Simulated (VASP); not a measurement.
# NaH (Fm-3m) in VASP: phonons with PBE

Aim: the phonons of NaH with PBE.

Program: VASP 6.6.1. These are calculated values, not measurements. Logs are shortened: lines on timing, memory, paths and dates and some standing lists are left out, and cuts for length are marked.

## (1) The crystal as given

It takes space group Fm-3m (No. 225, cubic). The conventional cell has a = 4.832 Å, b = 4.832 Å, c = 4.832 Å, α = 90.00°, β = 90.00°, γ = 90.00°. Around Na (site symmetry m-3m) lie 6 H at 2.42 Å. Around H (site symmetry m-3m) lie 6 Na at 2.42 Å.

## (2) Phonons, PBE

INCAR reads:

```
  PREC = Accurate
  ENCUT = 520
  EDIFF = 1E-8
  ISMEAR = 0
  SIGMA = 0.01
  LREAL = False
  LASPH = True
  NELM = 60
  ALGO = Normal
  ISIF = 2
  LWAVE = False
  LCHARG = True
  GGA = PE
  NBANDS = 11
  IBRION = 8
  NSW = 1
  LEPSILON = True
```

KPOINTS reads:

```
regular mesh
0
Gamma
  8 8 8
```

POSCAR reads:

```
NaH
1.0
    0.0000000000      2.4160895472      2.4160895472
    2.4160895472      0.0000000000      2.4160895472
    2.4160895472      2.4160895472      0.0000000000
Na H
1 1
Direct
    0.0000000000      0.0000000000      0.0000000000
    0.5000000000      0.5000000000      0.5000000000
```

Potentials or basis: VASP PAW PBE potentials, release 64 (Na_pv, H).

Started as:

```bash
> cat potpaw_PBE.64/Na_pv/POTCAR potpaw_PBE.64/H/POTCAR > POTCAR
> mpirun -np 1 vasp_std > vasp.out
```

OUTCAR:

```text
PREC = Accurate
   ENCUT = 520
   EDIFF = 1E-8
   ISMEAR = 0
   LREAL = False
   LASPH = True
   NELM = 60
   ISIF = 2
   GGA = PE
   IBRION = 8
   NSW = 1
   LEPSILON = True

 ion  position               nearest neighbor table
   1  0.000  0.000  0.000-
   2  0.500  0.500  0.500-

  LATTYP: Found a face centered cubic cell.
 ALAT       =     4.8321790944

  Lattice vectors:

 A1 = (   0.0000000000,   2.4160895472,   2.4160895472)
 A2 = (   2.4160895472,   0.0000000000,   2.4160895472)
 A3 = (   2.4160895472,   2.4160895472,   0.0000000000)

Analysis of symmetry for initial positions (statically):
=====================================================================
 Subroutine PRICEL returns:
 Original cell was already a primitive cell.

 Routine SETGRP: Setting up the symmetry group for a
 face centered cubic supercell.

 Subroutine GETGRP returns: Found 48 space group operations
 (whereof 48 operations were pure point group operations)
 out of a pool of 48 trial point group operations.

The static configuration has the point symmetry O_h .

Analysis of symmetry for dynamics (positions and initial velocities):
=====================================================================
 Subroutine PRICEL returns:
 Original cell was already a primitive cell.

 Routine SETGRP: Setting up the symmetry group for a
 face centered cubic supercell.

 Subroutine GETGRP returns: Found 48 space group operations
 (whereof 48 operations were pure point group operations)
 out of a pool of 48 trial point group operations.

The dynamic configuration has the point symmetry O_h .

 Subroutine INISYM returns: Found 48 space group operations
 (whereof 48 operations are pure point group operations),
 and found     1 'primitive' translations

----------------------------------------------------------------------------------------

                                     Primitive cell

  volume of cell :      28.2078

  direct lattice vectors                    reciprocal lattice vectors
     0.000000000  2.416089547  2.416089547    -0.206945972  0.206945972  0.206945972
     2.416089547  0.000000000  2.416089547     0.206945972 -0.206945972  0.206945972
     2.416089547  2.416089547  0.000000000     0.206945972  0.206945972 -0.206945972

  length of vectors
     3.416866606  3.416866606  3.416866606     0.358440938  0.358440938  0.358440938

  position of ions in fractional coordinates (direct lattice)
     0.000000000  0.000000000  0.000000000
     0.500000000  0.500000000  0.500000000

  ion indices of the primitive-cell ions
   primitive index   ion index
                 1           1
                 2           2

----------------------------------------------------------------------------------------

 KPOINTS: regular mesh

Automatic generation of k-mesh.
 Grid dimensions read from file:
 generate k-points for:    8    8    8

 Generating k-lattice:

  Cartesian coordinates                     Fractional coordinates (reciprocal lattice)
    -0.025868247  0.025868247  0.025868247     0.125000000  0.000000000  0.000000000
[... 486 lines left out ...]
  ---------------------------------------------------
  free energy    TOTEN  =        -0.19256717 eV

  energy without entropy =       -0.19256717

------------------------ aborting loop because EDIFF is reached ----------------------------------------

--------------------------------------- Ionic step        2  -------------------------------------------

------------------------ aborting loop because EDIFF is reached ----------------------------------------

--------------------------------------- Ionic step        3  -------------------------------------------

------------------------ aborting loop because EDIFF is reached ----------------------------------------

 PIEZOELECTRIC TENSOR FIELD DIRECTION 3  (e Angst)
 -----------------------------------------------------------------------------
     0.00043  0.00000 -0.00000           ( -0.00000  0.00000  0.00000)
     0.00000  0.00043  0.00000           (  0.00000 -0.00000  0.00000)
     0.00000  0.00000 -0.00059           (  0.00000  0.00000 -0.00000)

 PIEZOELECTRIC TENSOR FIELD DIRECTION 3  (C/m^2)
 -----------------------------------------------------------------------------
     0.00025  0.00000 -0.00000
     0.00000  0.00025  0.00000
     0.00000  0.00000 -0.00033

--------------------------------------- Ionic step        4  -------------------------------------------

------------------------ aborting loop because EDIFF is reached ----------------------------------------

[... ionic steps 5 to 6 ...]

--------------------------------------- Ionic step        7  -------------------------------------------

 Free energy of the ion-electron system (eV)
  ---------------------------------------------------
  ---------------------------------------------------
  free energy    TOTEN  =        -0.01790378 eV

  energy without entropy =       -0.01790378

------------------------ aborting loop because EDIFF is reached ----------------------------------------

 INTERNAL STRAIN TENSOR  FOR ION    2  DIRECTION 1   (eV/Angst):
 -----------------------------------------------------------------------------
     0.00626 -0.00000  0.00000
     0.00000 -0.00378  0.00000
    -0.00000  0.00000 -0.00378

 MACROSCOPIC STATIC DIELECTRIC TENSOR (including local field effects in DFT)
 ------------------------------------------------------
           3.116538    -0.000000     0.000000
           0.000000     3.116538    -0.000000
          -0.000000    -0.000000     3.116538
 ------------------------------------------------------

 PIEZOELECTRIC TENSOR (including local field effects)  for field in x, y, z        (e  Angst)
          XX          YY          ZZ          XY          YZ          ZX
  --------------------------------------------------------------------------------
  x     0.00000     0.00000     0.00000     0.00000     0.00000     0.00000
  y     0.00000     0.00000     0.00000     0.00000     0.00000     0.00000
  z     0.00000     0.00000     0.00000     0.00000     0.00000     0.00000

 PIEZOELECTRIC TENSOR (including local field effects)  for field in x, y, z        (C/m^2)
          XX          YY          ZZ          XY          YZ          ZX
  --------------------------------------------------------------------------------
  x     0.00000     0.00000     0.00000     0.00000     0.00000     0.00000
  y     0.00000     0.00000     0.00000     0.00000     0.00000     0.00000
  z     0.00000     0.00000     0.00000     0.00000     0.00000     0.00000

 BORN EFFECTIVE CHARGES (including local field effects) (in |e|, cummulative output)
 ---------------------------------------------------------------------------------
 ion    1
    1     0.97068     0.00000     0.00000
    2     0.00000     0.97068    -0.00000
    3    -0.00000    -0.00000     0.97068
 ion    2
    1    -0.97068    -0.00000    -0.00000
    2    -0.00000    -0.97068     0.00000
    3     0.00000     0.00000    -0.97068

 INTERNAL STRAIN TENSOR FOR ION    2 for displacements in x,y,z  (eV/Angst):
          X           Y           Z          XY          YZ          ZX
  --------------------------------------------------------------------------------
  x     0.00000     0.00000     0.00000     0.00000     0.00000     0.00000
  y     0.00000     0.00000     0.00000     0.00000     0.00000     0.00000
  z     0.00000     0.00000     0.00000     0.00000     0.00000     0.00000

 SECOND DERIVATIVES (NOT SYMMETRIZED)
 ------------------------------------
               1X          1Y          1Z          2X          2Y          2Z
  1X    -0.867004    0.000000    0.000000    0.867004    0.000000    0.000000
  1Y     0.000000   -0.867004    0.000000    0.000000    0.867004    0.000000
  1Z     0.000000    0.000000   -0.867004    0.000000    0.000000    0.867004
  2X     0.875593    0.000000    0.000000   -0.875593    0.000000    0.000000
  2Y     0.000000    0.875593    0.000000    0.000000   -0.875593    0.000000
  2Z     0.000000    0.000000    0.875593    0.000000    0.000000   -0.875593

 Eigenvectors and eigenvalues of the dynamical matrix
 ----------------------------------------------------

   1 f  =   14.940282 THz    93.872560 2PiTHz  498.354163 cm-1    61.788014 meV
             X         Y         Z           dx          dy          dz
      0.000000  0.000000  0.000000     0.203207    0.000000    0.000000
      2.416090  2.416090  2.416090    -0.979136    0.000000    0.000000
[... 21 lines left out ...]
   6 f/i=    0.014651 THz     0.092053 2PiTHz    0.488694 cm-1     0.060590 meV
             X         Y         Z           dx          dy          dz
      0.000000  0.000000  0.000000     0.056642   -0.727649   -0.652706
      2.416090  2.416090  2.416090     0.011755   -0.151014   -0.135460

--------------------------------------------------------------------------------------------------------

 MACROSCOPIC STATIC DIELECTRIC TENSOR IONIC CONTRIBUTION
 ------------------------------------------------------
           6.937037     0.000000     0.000000
           0.000000     6.937037     0.000000
           0.000000     0.000000     6.937037
 ------------------------------------------------------

 ELASTIC MODULI CONTR FROM IONIC RELAXATION (kBar)
 Direction    XX          YY          ZZ          XY          YZ          ZX
 --------------------------------------------------------------------------------
 XX           0.0000      0.0000      0.0000      0.0000      0.0000      0.0000
 YY           0.0000      0.0000      0.0000      0.0000      0.0000      0.0000
 ZZ           0.0000      0.0000      0.0000      0.0000      0.0000      0.0000
 XY           0.0000      0.0000      0.0000      0.0000      0.0000      0.0000
 YZ           0.0000      0.0000      0.0000      0.0000      0.0000      0.0000
 ZX           0.0000      0.0000      0.0000      0.0000      0.0000      0.0000
 --------------------------------------------------------------------------------

 PIEZOELECTRIC TENSOR IONIC CONTR  for field in x, y, z        (C/m^2)
          XX          YY          ZZ          XY          YZ          ZX
  --------------------------------------------------------------------------------
  x     0.00000     0.00000     0.00000     0.00000     0.00000     0.00000
  y     0.00000     0.00000     0.00000     0.00000     0.00000     0.00000
  z     0.00000     0.00000     0.00000     0.00000     0.00000     0.00000
```

Wall time 78 s (1 thread of Intel Xeon 6975P-C (Granite Rapids), shared host); peak memory 0.19 GiB.

Results:

- Electronic dielectric tensor (diagonal): 3.12
- Born charges (mean of the diagonal): Na +0.97; H -0.97 e
- Highest phonon frequency at Γ, LO-TO splitting left out: 498 cm⁻¹

Phonon frequencies in cm⁻¹ (negative: imaginary):
```
              q point        frequencies
(0.000, 0.000, 0.000)  0 0 0 498 498 498
```

Electronic dielectric tensor:
```
3.12 0.00 0.00
0.00 3.12 0.00
0.00 0.00 3.12
```

Born effective charge tensors (e):
atom 1, Na
```
0.97 0.00 0.00
0.00 0.97 0.00
0.00 0.00 0.97
```
atom 2, H
```
-0.97  0.00  0.00
 0.00 -0.97  0.00
 0.00  0.00 -0.97
```
